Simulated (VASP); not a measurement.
# K2GaAgF6 (Fm-3m) in VASP: single point with PBEsol

Aim: the single point of K2GaAgF6 with PBEsol.

Everything below comes from runs of VASP 6.6.1. Logs are shortened: lines on timing, memory, paths and dates and some standing lists are left out, and cuts for length are marked.

### Step 1. The cell of the first run

It takes space group Fm-3m (No. 225, cubic). The conventional cell has a = 8.516 Å, b = 8.516 Å, c = 8.516 Å, α = 90.00°, β = 90.00°, γ = 90.00°. Within 4.0 Å of K (site symmetry -43m) lie 12 F at 3.02 Å and 4 Ga at 3.69 Å and 4 Ag at 3.69 Å. Ga (site symmetry m-3m) has 6 F at 1.90 Å within 2.5 Å. Within 3.1 Å of Ag (site symmetry m-3m) lie 6 F at 2.36 Å. F (site symmetry 4mm) has 1 Ga at 1.90 Å and 1 Ag at 2.36 Å within 2.5 Å.

### Step 2. Single point, PBEsol

INCAR

```
SYSTEM = K2GaAgF6
PREC = Accurate
ENCUT = 520
EDIFF = 1E-7
ISMEAR = 0
SIGMA = 0.05
LREAL = .FALSE.
LASPH = .TRUE.
NELM = 80
ALGO = Normal
ISIF = 2
LWAVE = .FALSE.
LCHARG = .TRUE.
GGA = PS
LELF = .TRUE.
LVHAR = .TRUE.
NBANDS = 53
```

KPOINTS

```
Automatic mesh
0
G
  6 6 6
  0 0 0
```

POSCAR

```
K2GaAgF6
1.0
    0.0000000000      4.2578773968      4.2578773968
    4.2578773968      0.0000000000      4.2578773968
    4.2578773968      4.2578773968      0.0000000000
K Ga Ag F
2 1 1 6
Direct
    0.2500000000      0.2500000000      0.2500000000
    0.7500000000      0.7500000000      0.7500000000
    0.0000000000      0.0000000000      0.0000000000
    0.5000000000      0.5000000000      0.5000000000
    0.2230788701      0.2230788701      0.7769211299
    0.2230788701      0.7769211299      0.7769211299
    0.7769211299      0.7769211299      0.2230788701
    0.2230788701      0.7769211299      0.2230788701
    0.7769211299      0.2230788701      0.7769211299
    0.7769211299      0.2230788701      0.2230788701
```

Potentials or basis: VASP PAW PBE potentials, release 64 (K_sv, Ga_d, Ag, F).

Run with:

```sh
$ cat potpaw_PBE.64/K_sv/POTCAR potpaw_PBE.64/Ga_d/POTCAR potpaw_PBE.64/Ag/POTCAR potpaw_PBE.64/F/POTCAR > POTCAR
$ mpirun -np 1 vasp_std > vasp.out
```

OUTCAR:

```text
SYSTEM = K2GaAgF6
   PREC = Accurate
   ENCUT = 520
   EDIFF = 1E-7
   ISMEAR = 0
   LREAL = .FALSE.
   LASPH = .TRUE.
   NELM = 80
   ISIF = 2
   GGA = PS

 ion  position               nearest neighbor table
   1  0.250  0.250  0.250-   4 3.69   4 3.69   4 3.69   4 3.69
   2  0.750  0.750  0.750-   4 3.69   4 3.69   4 3.69   4 3.69
   3  0.000  0.000  0.000-   5 1.90   6 1.90   7 1.90   8 1.90   9 1.90  10 1.90
   4  0.500  0.500  0.500-   5 2.36   6 2.36   7 2.36   8 2.36   9 2.36  10 2.36   1 3.69   1 3.69
                             1 3.69   2 3.69   1 3.69   2 3.69   2 3.69   2 3.69
   5  0.223  0.223  0.777-   3 1.90   4 2.36
   6  0.223  0.777  0.777-   3 1.90   4 2.36
   7  0.777  0.777  0.223-   3 1.90   4 2.36
   8  0.223  0.777  0.223-   3 1.90   4 2.36
   9  0.777  0.223  0.777-   3 1.90   4 2.36
  10  0.777  0.223  0.223-   3 1.90   4 2.36

  LATTYP: Found a face centered cubic cell.
 ALAT       =     8.5157547936

  Lattice vectors:

 A1 = (   0.0000000000,   4.2578773968,   4.2578773968)
 A2 = (   4.2578773968,   0.0000000000,   4.2578773968)
 A3 = (   4.2578773968,   4.2578773968,   0.0000000000)

Analysis of symmetry for initial positions (statically):
=====================================================================
 Subroutine PRICEL returns:
 Original cell was already a primitive cell.

 Routine SETGRP: Setting up the symmetry group for a
 face centered cubic supercell.

 Subroutine GETGRP returns: Found 48 space group operations
 (whereof 48 operations were pure point group operations)
 out of a pool of 48 trial point group operations.

The static configuration has the point symmetry O_h .

Analysis of symmetry for dynamics (positions and initial velocities):
=====================================================================
 Subroutine PRICEL returns:
 Original cell was already a primitive cell.

 Routine SETGRP: Setting up the symmetry group for a
 face centered cubic supercell.

 Subroutine GETGRP returns: Found 48 space group operations
 (whereof 48 operations were pure point group operations)
 out of a pool of 48 trial point group operations.

The dynamic configuration has the point symmetry O_h .

 Subroutine INISYM returns: Found 48 space group operations
 (whereof 48 operations are pure point group operations),
 and found     1 'primitive' translations

----------------------------------------------------------------------------------------

                                     Primitive cell

  volume of cell :     154.3865

  direct lattice vectors                    reciprocal lattice vectors
     0.000000000  4.257877397  4.257877397    -0.117429403  0.117429403  0.117429403
     4.257877397  0.000000000  4.257877397     0.117429403 -0.117429403  0.117429403
     4.257877397  4.257877397  0.000000000     0.117429403  0.117429403 -0.117429403

  length of vectors
     6.021547961  6.021547961  6.021547961     0.203393692  0.203393692  0.203393692

  position of ions in fractional coordinates (direct lattice)
     0.250000000  0.250000000  0.250000000
     0.750000000  0.750000000  0.750000000
     0.000000000  0.000000000  0.000000000
     0.500000000  0.500000000  0.500000000
     0.223078870  0.223078870  0.776921130
     0.223078870  0.776921130  0.776921130
     0.776921130  0.776921130  0.223078870
     0.223078870  0.776921130  0.223078870
     0.776921130  0.223078870  0.776921130
     0.776921130  0.223078870  0.223078870

  ion indices of the primitive-cell ions
   primitive index   ion index
                 1           1
                 2           2
                 3           3
                 4           4
                 5           5
                 6           6
                 7           7
                 8           8
                 9           9
                10          10

----------------------------------------------------------------------------------------

 KPOINTS: Automatic mesh

Automatic generation of k-mesh.
 Grid dimensions read from file:
 generate k-points for:    6    6    6

 Generating k-lattice:

  Cartesian coordinates                     Fractional coordinates (reciprocal lattice)
    -0.019571567  0.019571567  0.019571567     0.166666667  0.000000000  0.000000000
     0.019571567 -0.019571567  0.019571567     0.000000000  0.166666667  0.000000000
     0.019571567  0.019571567 -0.019571567     0.000000000  0.000000000  0.166666667

  Length of vectors
     0.033898949  0.033898949  0.033898949

  Shift w.r.t. Gamma in fractional coordinates (k-lattice)
     0.000000000  0.000000000  0.000000000

 Subroutine IBZKPT returns following result:
 ===========================================

 Found     16 irreducible k-points:

 Following reciprocal coordinates:
            Coordinates               Weight
  0.000000  0.000000  0.000000      1.000000
  0.166667  0.000000  0.000000      8.000000
  0.333333  0.000000  0.000000      8.000000
  0.500000  0.000000  0.000000      4.000000
  0.166667  0.166667  0.000000      6.000000
  0.333333  0.166667  0.000000     24.000000
[... 8 lines left out ...]
 -0.333333  0.333333  0.166667     24.000000
 -0.333333  0.500000  0.166667     12.000000
   k-points           NKPTS =     16   k-points in BZ     NKDIM =     16   number of bands    NBANDS=     53
   number of dos      NEDOS =    301   number of ions     NIONS =     10
   total plane-waves  NPLWV = 110592
   dimension x,y,z NGX =    48 NGY =   48 NGZ =   48
   dimension x,y,z NGXF=    96 NGYF=   96 NGZF=   96
   ions per type =               2   1   1   6
   NGX,Y,Z   is equivalent  to a cutoff of  13.25, 13.25, 13.25 a.u.
   NGXF,Y,Z  is equivalent  to a cutoff of  26.50, 26.50, 26.50 a.u.
 SYSTEM =  K2GaAgF6
   PREC   = accura    normal or accurate (medium, high low for compatibility)
   ISTART =      0    job   : 0-new  1-cont  2-samecut
   ICHARG =      2    charge: 1-file 2-atom 10-const
   ISPIN  =      1    spin polarized calculation?
   LNONCOLLINEAR =      F non collinear calculations
   LSORBIT =      F    spin-orbit coupling
   LASPH  =      T    aspherical Exc in radial PAW
   ENCUT  =  520.0 eV  38.22 Ry    6.18 a.u.  11.20 11.20 11.20*2*pi/ulx,y,z
   NELM   =     80;   NELMIN=  2; NELMDL= -5     # of ELM steps
   EDIFF  = 0.1E-06   stopping-criterion for ELM
   LREAL  =      F    real-space projection
   EDIFFG = 0.1E-05   stopping-criterion for IOM
   NSW    =      0    number of steps for IOM
   IBRION =     -1    ionic relax: 0-MD 1-quasi-New 2-CG
   NFREE  =      0    steps in history (QN), initial steepest desc. (CG)
   ISIF   =      2    stress and relaxation
   ISYM   =      2    0-nonsym 1-usesym 2-fastsym
   POTIM  = 0.5000    time-step for ionic-motion
   TEBEG  =    0.0;   TEEND  =   0.0 temperature during run
   PSTRESS=    0.0 pullay stress
   NELECT =      84.0000    total number of electrons
   NUPDOWN=      -1.0000    fix difference up-down
   EMIN   =  10.00;   EMAX   =-10.00  energy-range for DOS
   EFERMI =   0.00;   METHOD = LEGACY
   ISMEAR =     0;   SIGMA  =   0.05  broadening in eV -4-tet -1-fermi 0-gaus
   EFERMI_NEDOS =   21; number of points for ismear=-14 and -15
   IALGO  =     38    algorithm
   IMIX   =      4    mixing-type and parameters
     AMIX     =   0.40;   BMIX     =  1.00
     AMIX_MAG =   1.60;   BMIX_MAG =  1.00
  volume/ion in A,a.u.               =      15.44       104.19
  Fermi-wavevector in a.u.,A,eV,Ry     =   1.336487  2.525594 24.302697  1.786198
  Thomas-Fermi vector in A             =   2.465110
   LORBIT       =      0    0 simple, 1 ext, 2 COOP (PROOUT), +10 PAW based schemes
   GGA     = PS    functional components
   LHFCALC =     F    Hartree Fock is set to
   AEXX    =    0.0000 exact exchange contribution
   IVDW    =     0    specifies the selected vdW correction
   LEPSILON=     F    determine dielectric tensor
   LRPA    =     F    only Hartree local field effects (RPA)
 non-spin polarized calculation
 Gauss-broadening in eV      SIGMA  =   0.05
  energy-cutoff  :      520.00
  volume of cell :      154.39
 maximum number of plane-waves:      4184
 NGX is ok and might be reduce to    48
   NGX = 23   NGY = 23   NGZ = 23

 number of electron      84.0000022 magnetization

 Free energy of the ion-electron system (eV)
  ---------------------------------------------------
  ext. energy  EPLUGINS =         0.00000000
  ---------------------------------------------------
  free energy    TOTEN  =       -44.70559686 eV

  energy without entropy =      -44.70559686  energy(sigma->0) =      -44.70559686

 E-fermi :   1.0268     XC(G=0):  -9.5226

 val. band max:        0.7827717891   @ k =   0.5000   0.5000   0.0000
 cond. band min:       2.8159976909   @ k =   0.0000   0.0000   0.0000
 fundamental gap:      2.0332259018
 Fermi energy:         1.0268037497

 k-point     1 :       0.0000    0.0000    0.0000
  band No.  band energies     occupation
      1     -27.7516      2.00000
      2     -27.7292      2.00000
      3     -22.0663      2.00000
      4     -21.4706      2.00000
      5     -21.4706      2.00000
      6     -21.4706      2.00000
[... 45 lines left out ...]
     52      10.1787      0.00000
     53      10.1825      0.00000

 k-point     2 :       0.1667    0.0000    0.0000
  band No.  band energies     occupation
      1     -27.7497      2.00000
      2     -27.7304      2.00000
      3     -22.0576      2.00000
      4     -21.4862      2.00000
      5     -21.4691      2.00000
      6     -21.4691      2.00000
[... 45 lines left out ...]
     52      10.1517      0.00000
     53      10.1830      0.00000
[... 726 lines left out ...]
     52      10.0966      0.00000
     53      10.1051      0.00000

 k-point    16 :      -0.3333    0.5000    0.1667
  band No.  band energies     occupation
      1     -27.7402      2.00000
      2     -27.7366      2.00000
      3     -22.0248      2.00000
      4     -21.5021      2.00000
      5     -21.4772      2.00000
      6     -21.4746      2.00000
[... 45 lines left out ...]
     52      10.0782      0.00000
     53      10.2014      0.00000

------------------------ aborting loop because EDIFF is reached ----------------------------------------

  FORCE on cell =-STRESS in cart. coord.  units (eV):
  Direction    XX          YY          ZZ          XY          YZ          ZX
  --------------------------------------------------------------------------------------
  -------------------------------------------------------------------------------------
  Total        0.0237082      0.0237082      0.0237082     -0.0000000     -0.0000000     -0.0000000
  in kB        0.2460366      0.2460366      0.2460366     -0.0000000     -0.0000000     -0.0000000
  external PRESSURE =       0.2460366 kB  Pullay stress =       0.0000000 kB

 VOLUME and BASIS-vectors are now :
 -----------------------------------------------------------------------------
  energy-cutoff  :      520.00
  volume of cell :      154.39
      direct lattice vectors                 reciprocal lattice vectors
     0.000000000  4.257877397  4.257877397    -0.117429403  0.117429403  0.117429403
     4.257877397  0.000000000  4.257877397     0.117429403 -0.117429403  0.117429403
     4.257877397  4.257877397  0.000000000     0.117429403  0.117429403 -0.117429403

 POSITION                                       TOTAL-FORCE (eV/Angst)
 -----------------------------------------------------------------------------------
      2.12894      2.12894      2.12894         0.000000      0.000000      0.000000
      6.38682      6.38682      6.38682        -0.000000     -0.000000      0.000000
      0.00000      0.00000      0.00000         0.000000      0.000000      0.000000
      4.25788      4.25788      4.25788        -0.000000      0.000000      0.000000
      4.25788      4.25788      1.89968         0.000000      0.000000      0.082752
      6.61607      4.25788      4.25788        -0.082752      0.000000      0.000000
      4.25788      4.25788      6.61607         0.000000      0.000000     -0.082752
      4.25788      1.89968      4.25788         0.000000      0.082752      0.000000
      4.25788      6.61607      4.25788         0.000000     -0.082752      0.000000
      1.89968      4.25788      4.25788         0.082752      0.000000      0.000000
 -----------------------------------------------------------------------------------
    total drift:                               -0.000000     -0.000000      0.000000

  FREE ENERGIE OF THE ION-ELECTRON SYSTEM (eV)
  ---------------------------------------------------
  free  energy   TOTEN  =       -44.7055968626 eV

  energy  without entropy=      -44.7055968626  energy(sigma->0) =      -44.70559686
```

Run time: 2.7 min. Hardware: 1 thread of Intel Xeon Platinum 8375C at 2.90GHz (Ice Lake), shared host; peak memory 0.4 GiB.

Results:

* Free energy: -44.7056 eV
* Pressure: 0.0 GPa
* Largest force: 0.083 eV/Å
* Band gap on the k mesh: 2.03 eV

Forces on the atoms (eV/Å):
```
K    0.000  0.000  0.000
K    0.000  0.000  0.000
Ga   0.000  0.000  0.000
Ag   0.000  0.000  0.000
F    0.000  0.000  0.083
F   -0.083  0.000  0.000
F    0.000  0.000 -0.083
F    0.000  0.083  0.000
F    0.000 -0.083  0.000
F    0.083  0.000  0.000
```

Levels at points of the mesh, in eV from the valence-band top:
```
           k point  band 39  band 40  band 41  band 42  band 43  band 44  band 45  band 46
(0.00, 0.00, 0.00)    -1.13    -1.13     0.00     0.00     2.03     6.71     6.71     6.71
(0.50, 0.00, 0.00)    -1.06    -1.06    -0.29    -0.29     4.11     4.67     7.52     7.52
(0.50, 0.50, 0.00)    -0.97    -0.97    -0.73     0.00     4.47     6.02     6.26     7.68
```

Caveat: the PAW data sets were made with another functional, which shifts forces and pressure a little.
